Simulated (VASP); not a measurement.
# BaTa2Bi2O9 (I4/mmm) in VASP: single point with r2SCAN

Aim: the single point of BaTa2Bi2O9 with r2SCAN.

Everything below comes from runs of VASP 6.6.1. Logs are shortened: lines on timing, memory, paths and dates and some standing lists are left out, and cuts for length are marked.

### 1 The cell of the first run

Symmetry: I4/mmm, No. 139, tetragonal system. Conventional cell: a = 3.935 Å, b = 3.935 Å, c = 24.778 Å, α = 90.00°, β = 90.00°, γ = 90.00°. O (site symmetry 4mm) has 1 Ta at 1.87 Å within 2.5 Å. O (site symmetry 4/mmm) has 2 Ta at 2.20 Å and 4 Ba at 2.78 Å and 8 O at 2.82 Å within 2.9 Å. O (site symmetry -4m2) has 4 Bi at 2.31 Å and 8 O at 2.78 to 2.90 Å within 3.1 Å. Within 2.6 Å of O (site symmetry 2mm) lie 2 Ta at 1.98 Å. Within 3.7 Å of Ba (site symmetry 4/mmm) lie 12 O at 2.78 to 2.82 Å and 8 Ta at 3.55 Å. Within 2.5 Å of Ta (site symmetry 4mm) lie 6 O at 1.87 to 2.20 Å. Bi (site symmetry 4mm) has 8 O at 2.31 to 2.93 Å within 3.1 Å.

### 2 Single point, r2SCAN

The input, POSCAR:

```
BaTa2Bi2O9
1.0
    0.0000000000      3.9352534659     -0.0000000770
    3.9352534659      0.0000000000     -0.0000000770
    1.9676264906      1.9676264906    -12.3889208377
O Ba Ta Bi
9 1 2 2
Direct
    0.3357161039      0.3357161039      0.3285677921
    0.6642838961      0.6642838961      0.6714322079
    0.5000000000      0.5000000000      0.0000000000
    0.7500000000      0.2500000000      0.5000000000
    0.2500000000      0.7500000000      0.5000000000
    0.9184090836      0.4184090836      0.1631818328
    0.4184090836      0.9184090836      0.1631818328
    0.0815909164      0.5815909164      0.8368181672
    0.5815909164      0.0815909164      0.8368181672
    0.0000000000      0.0000000000      0.0000000000
    0.4110210300      0.4110210300      0.1779579400
    0.5889789700      0.5889789700      0.8220420600
    0.2013272064      0.2013272064      0.5973455871
    0.7986727936      0.7986727936      0.4026544129
```

The input, INCAR.step1:

```
ALGO = Normal ; EDIFF = 1E-4
ENCUT = 520 ; GGA = PE
ISMEAR = -1 ; LASPH = T
LCHARG = F ; LREAL = F
LWAVE = T ; NBANDS = 71
NELM = 80 ; PREC = Accurate
SIGMA = 0.1
```

The input, INCAR.step2:

```
ALGO = Normal ; EDIFF = 1E-6
ENCUT = 520 ; ISIF = 2
ISMEAR = -1 ; ISTART = 1
LASPH = T ; LCHARG = F
LMIXTAU = T ; LREAL = F
LWAVE = F ; METAGGA = R2SCAN
NBANDS = 71 ; NELM = 80
PREC = Accurate ; SIGMA = 0.1
```

The input, KPOINTS:

```
k-points
0
Gamma
  5 5 5
```

Potentials or basis: VASP PAW PBE potentials, release 64 (O, Ba_sv, Ta_pv, Bi_d).

The run is started by

```
> cat potpaw_PBE.64/O/POTCAR potpaw_PBE.64/Ba_sv/POTCAR potpaw_PBE.64/Ta_pv/POTCAR potpaw_PBE.64/Bi_d/POTCAR > POTCAR
> cp INCAR.step1 INCAR
> mpirun -np 1 vasp_std > vasp.out
> cp INCAR.step2 INCAR
> mpirun -np 1 vasp_std > vasp.out
```

OUTCAR:

```text
EDIFF = 1E-6
   ENCUT = 520
   ISIF = 2
   ISMEAR = -1
   ISTART = 1
   LASPH = T
   LREAL = F
   METAGGA = R2SCAN
   NELM = 80
   PREC = Accurate

 ion  position               nearest neighbor table
   1  0.336  0.336  0.329-  11 1.87  14 2.93  14 2.93  14 2.93  14 2.93
   2  0.664  0.664  0.671-  12 1.87  13 2.93  13 2.93  13 2.93  13 2.93
   3  0.500  0.500  0.000-  11 2.20  12 2.20  10 2.78  10 2.78  10 2.78  10 2.78
   4  0.750  0.250  0.500-  13 2.31  14 2.31  14 2.31  13 2.31
   5  0.250  0.750  0.500-  13 2.31  14 2.31  14 2.31  13 2.31
   6  0.918  0.418  0.163-  11 1.98  11 1.98  10 2.82  10 2.82
   7  0.418  0.918  0.163-  11 1.98  11 1.98  10 2.82  10 2.82
   8  0.082  0.582  0.837-  12 1.98  12 1.98  10 2.82  10 2.82
   9  0.582  0.082  0.837-  12 1.98  12 1.98  10 2.82  10 2.82
  10  0.000  0.000  0.000-   3 2.78   3 2.78   3 2.78   3 2.78   6 2.82   9 2.82   7 2.82   8 2.82
                             7 2.82   8 2.82   9 2.82   6 2.82  12 3.55  11 3.55  12 3.55  11 3.55
  11  0.411  0.411  0.178-   1 1.87   7 1.98   6 1.98   6 1.98   7 1.98   3 2.20  10 3.55  10 3.55
                            10 3.55  10 3.55
  12  0.589  0.589  0.822-   2 1.87   9 1.98   8 1.98   8 1.98   9 1.98   3 2.20  10 3.55  10 3.55
                            10 3.55  10 3.55
  13  0.201  0.201  0.597-   4 2.31   5 2.31   4 2.31   5 2.31   2 2.93   2 2.93   2 2.93   2 2.93
                            14 3.68  14 3.68  14 3.68  14 3.68
  14  0.799  0.799  0.403-   4 2.31   5 2.31   4 2.31   5 2.31   1 2.93   1 2.93   1 2.93   1 2.93
                            13 3.68  13 3.68  13 3.68  13 3.68

  LATTYP: Found a body centered tetragonal cell.
 ALAT       =     3.9352534659
 C/A-ratio  =     6.2963775361

  Lattice vectors:

 A1 = (  -1.9676264906,   1.9676269753,  12.3889207607)
 A2 = (   1.9676269753,  -1.9676264906,  12.3889207607)
 A3 = (   1.9676264906,   1.9676264906, -12.3889208377)

Analysis of symmetry for initial positions (statically):
=====================================================================
 Subroutine PRICEL returns:
 Original cell was already a primitive cell.

 Routine SETGRP: Setting up the symmetry group for a
 body centered tetragonal supercell.

 Subroutine GETGRP returns: Found 16 space group operations
 (whereof 16 operations were pure point group operations)
 out of a pool of 16 trial point group operations.

The static configuration has the point symmetry D_4h.

Analysis of symmetry for dynamics (positions and initial velocities):
=====================================================================
 Subroutine PRICEL returns:
 Original cell was already a primitive cell.

 Routine SETGRP: Setting up the symmetry group for a
 body centered tetragonal supercell.

 Subroutine GETGRP returns: Found 16 space group operations
 (whereof 16 operations were pure point group operations)
 out of a pool of 16 trial point group operations.

The dynamic configuration has the point symmetry D_4h.

 Subroutine INISYM returns: Found 16 space group operations
 (whereof 16 operations are pure point group operations),
 and found     1 'primitive' translations

----------------------------------------------------------------------------------------

                                     Primitive cell

  volume of cell :     191.8576

  direct lattice vectors                    reciprocal lattice vectors
     0.000000000  3.935253466 -0.000000077     0.000000001  0.254113239  0.040358636
     3.935253466  0.000000000 -0.000000077     0.254113239  0.000000001  0.040358636
     1.967626491  1.967626491-12.388920838    -0.000000002 -0.000000002 -0.080717281

  length of vectors
     3.935253466  3.935253466 12.697577231     0.257298188  0.257298188  0.080717281

  position of ions in fractional coordinates (direct lattice)
     0.335716104  0.335716104  0.328567792
     0.664283896  0.664283896  0.671432208
     0.500000000  0.500000000  0.000000000
     0.750000000  0.250000000  0.500000000
     0.250000000  0.750000000  0.500000000
     0.918409084  0.418409084  0.163181833
     0.418409084  0.918409084  0.163181833
     0.081590916  0.581590916  0.836818167
[... 31 lines left out ...]

 Generating k-lattice:

  Cartesian coordinates                     Fractional coordinates (reciprocal lattice)
     0.000000000  0.050822648  0.008071727     0.200000000  0.000000000  0.000000000
     0.050822648  0.000000000  0.008071727     0.000000000  0.200000000  0.000000000
    -0.000000000 -0.000000000 -0.016143456     0.000000000  0.000000000  0.200000000

  Length of vectors
     0.051459638  0.051459638  0.016143456

  Shift w.r.t. Gamma in fractional coordinates (k-lattice)
     0.000000000  0.000000000  0.000000000

 Subroutine IBZKPT returns following result:
 ===========================================

 Found     18 irreducible k-points:

 Following reciprocal coordinates:
            Coordinates               Weight
  0.000000  0.000000  0.000000      1.000000
  0.200000  0.000000 -0.000000      8.000000
  0.400000 -0.000000 -0.000000      8.000000
  0.200000  0.200000 -0.000000      8.000000
  0.400000  0.200000  0.000000     16.000000
 -0.400000  0.200000  0.000000     16.000000
[... 10 lines left out ...]
  0.000000  0.000000  0.400000      2.000000
 -0.200000 -0.000000  0.400000      4.000000
   k-points           NKPTS =     18   k-points in BZ     NKDIM =     18   number of bands    NBANDS=     71
   number of dos      NEDOS =    301   number of ions     NIONS =     14
   total plane-waves  NPLWV =  86400
   dimension x,y,z NGX =    30 NGY =   30 NGZ =   96
   dimension x,y,z NGXF=    60 NGYF=   60 NGZF=  192
   ions per type =               9   1   2   2
   NGX,Y,Z   is equivalent  to a cutoff of  12.67, 12.67, 12.57 a.u.
   NGXF,Y,Z  is equivalent  to a cutoff of  25.35, 25.35, 25.14 a.u.
 SYSTEM =  unknown system
   PREC   = accura    normal or accurate (medium, high low for compatibility)
   ISTART =      1    job   : 0-new  1-cont  2-samecut
   ICHARG =      0    charge: 1-file 2-atom 10-const
   ISPIN  =      1    spin polarized calculation?
   LNONCOLLINEAR =      F non collinear calculations
   LSORBIT =      F    spin-orbit coupling
   LASPH  =      T    aspherical Exc in radial PAW
   ENCUT  =  520.0 eV  38.22 Ry    6.18 a.u.   7.32  7.32 23.61*2*pi/ulx,y,z
   NELM   =     80;   NELMIN=  2; NELMDL=  0     # of ELM steps
   EDIFF  = 0.1E-05   stopping-criterion for ELM
   LREAL  =      F    real-space projection
   EDIFFG = 0.1E-04   stopping-criterion for IOM
   NSW    =      0    number of steps for IOM
   IBRION =     -1    ionic relax: 0-MD 1-quasi-New 2-CG
   NFREE  =      0    steps in history (QN), initial steepest desc. (CG)
   ISIF   =      2    stress and relaxation
   ISYM   =      2    0-nonsym 1-usesym 2-fastsym
   POTIM  = 0.5000    time-step for ionic-motion
   TEBEG  =    0.0;   TEEND  =   0.0 temperature during run
   PSTRESS=    0.0 pullay stress
   NELECT =     116.0000    total number of electrons
   NUPDOWN=      -1.0000    fix difference up-down
   EMIN   =  10.00;   EMAX   =-10.00  energy-range for DOS
   EFERMI =   0.00;   METHOD = LEGACY
   ISMEAR =    -1;   SIGMA  =   0.10  broadening in eV -4-tet -1-fermi 0-gaus
   EFERMI_NEDOS =   21; number of points for ismear=-14 and -15
   IALGO  =     38    algorithm
   IMIX   =      4    mixing-type and parameters
     AMIX     =   0.40;   BMIX     =  1.00
     AMIX_MAG =   1.60;   BMIX_MAG =  1.00
  volume/ion in A,a.u.               =      13.70        92.48
  Fermi-wavevector in a.u.,A,eV,Ry     =   1.384314  2.615974 26.073178  1.916325
  Thomas-Fermi vector in A             =   2.508830
   LORBIT       =      0    0 simple, 1 ext, 2 COOP (PROOUT), +10 PAW based schemes
   METAGGA = R2SCAN    functional components
   LHFCALC =     F    Hartree Fock is set to
   AEXX    =    0.0000 exact exchange contribution
   IVDW    =     0    specifies the selected vdW correction
   LEPSILON=     F    determine dielectric tensor
   LRPA    =     F    only Hartree local field effects (RPA)
 non-spin polarized calculation
  energy-cutoff  :      520.00
  volume of cell :      191.86
 maximum number of plane-waves:      5210
 NGX is ok and might be reduce to    30
   NGX = 15   NGY = 15   NGZ = 47

 number of electron     116.0000031 magnetization

 Free energy of the ion-electron system (eV)
  ---------------------------------------------------
  ext. energy  EPLUGINS =         0.00000000
  ---------------------------------------------------
  free energy    TOTEN  =      -330.03635879 eV

  energy without entropy =     -330.03635699  energy(sigma->0) =     -330.03635789

 E-fermi :   5.2491     XC(G=0): -11.7144

 val. band max:        3.8919377458   @ k =  -0.4000   0.4000   0.0000
 cond. band min:       6.5064994289   @ k =   0.0000   0.0000   0.4000
 fundamental gap:      2.6145616831
 Fermi energy:         5.2491429378

 k-point     1 :       0.0000    0.0000    0.0000
  band No.  band energies     occupation
      1     -31.3004      2.00000
      2     -31.2924      2.00000
      3     -31.2924      2.00000
      4     -31.2919      2.00000
      5     -31.2919      2.00000
      6     -31.2871      2.00000
[... 1303 lines left out ...]
     69       9.9829      0.00000
     70      10.7927      0.00000
 [bands above 70 left out]

------------------------ aborting loop because EDIFF is reached ----------------------------------------

  FORCE on cell =-STRESS in cart. coord.  units (eV):
  Direction    XX          YY          ZZ          XY          YZ          ZX
  --------------------------------------------------------------------------------------
  -------------------------------------------------------------------------------------
  Total        1.6804394      1.6804394      1.7695144      0.0000000      0.0000000      0.0000000
  in kB       14.0331301     14.0331301     14.7769837      0.0000000      0.0000000      0.0000000
  external PRESSURE =      14.2810813 kB  Pullay stress =       0.0000000 kB

 VOLUME and BASIS-vectors are now :
 -----------------------------------------------------------------------------
  energy-cutoff  :      520.00
  volume of cell :      191.86
      direct lattice vectors                 reciprocal lattice vectors
     0.000000000  3.935253466 -0.000000077     0.000000001  0.254113239  0.040358636
     3.935253466  0.000000000 -0.000000077     0.254113239  0.000000001  0.040358636
     1.967626491  1.967626491-12.388920838    -0.000000002 -0.000000002 -0.080717281

 POSITION                                       TOTAL-FORCE (eV/Angst)
 -----------------------------------------------------------------------------------
      1.96763      1.96763     -4.07060        -0.000000     -0.000000     -0.205195
      3.93525      3.93525     -8.31832         0.000000      0.000000      0.205195
      1.96763      1.96763     -0.00000         0.000000      0.000000     -0.000000
      1.96763      3.93525     -6.19446         0.000000      0.000000     -0.000000
      3.93525      1.96763     -6.19446        -0.000000     -0.000000     -0.000000
      1.96763      3.93525     -2.02165        -0.000000     -0.000000     -0.034528
      3.93525      1.96763     -2.02165        -0.000000     -0.000000     -0.034528
      3.93525      1.96763    -10.36727         0.000000      0.000000      0.034528
      1.96763      3.93525    -10.36727         0.000000      0.000000      0.034528
      0.00000      0.00000      0.00000         0.000000      0.000000     -0.000000
      1.96763      1.96763     -2.20471         0.000000      0.000000      0.077519
      3.93525      3.93525    -10.18421        -0.000000     -0.000000     -0.077519
      1.96763      1.96763     -7.40047        -0.000000     -0.000000     -0.102905
      3.93525      3.93525     -4.98845         0.000000      0.000000      0.102905
 -----------------------------------------------------------------------------------
    total drift:                               -0.000000     -0.000000      0.000000

  FREE ENERGIE OF THE ION-ELECTRON SYSTEM (eV)
  ---------------------------------------------------
  free  energy   TOTEN  =      -330.0363587855 eV

  energy  without entropy=     -330.0363569939  energy(sigma->0) =     -330.03635789
```

It took 25 min on 1 thread of Intel Xeon 8259CL, shared host; peak memory 0.46 GiB.

What came out:

| Property | Result |
| --- | --- |
| Free energy | -330.0364 eV |
| Pressure | 1.4 GPa |
| Largest force | 0.205 eV/Å |
| Band gap on the k mesh | 2.61 eV (least direct gap 2.91 eV) |

Forces in eV/Å, atoms in the order of the input:
```
O    0.000  0.000 -0.205
O    0.000  0.000  0.205
O    0.000  0.000  0.000
O    0.000  0.000  0.000
O    0.000  0.000  0.000
O    0.000  0.000 -0.035
O    0.000  0.000 -0.035
O    0.000  0.000  0.035
O    0.000  0.000  0.035
Ba   0.000  0.000  0.000
Ta   0.000  0.000  0.078
Ta   0.000  0.000 -0.078
Bi   0.000  0.000 -0.103
Bi   0.000  0.000  0.103
```

Levels at points of the mesh, in eV from the valence-band top:
| k point | band 54 | band 55 | band 56 | band 57 | band 58 | band 59 | band 60 | band 61 | band 62 | band 63 |
| --- | --- | --- | --- | --- | --- | --- | --- | --- | --- | --- |
| (0.00, 0.00, 0.00) | -1.24 | -0.87 | -0.67 | -0.31 | -0.31 | 2.61 | 2.63 | 2.70 | 2.93 | 4.15 |

Caveat: the PAW data sets were made with another functional, which shifts forces and pressure a little; spin-orbit coupling is left out, which moves the levels of the heavy elements; an odd mesh through Γ misses points on the zone boundary, where band edges can lie.
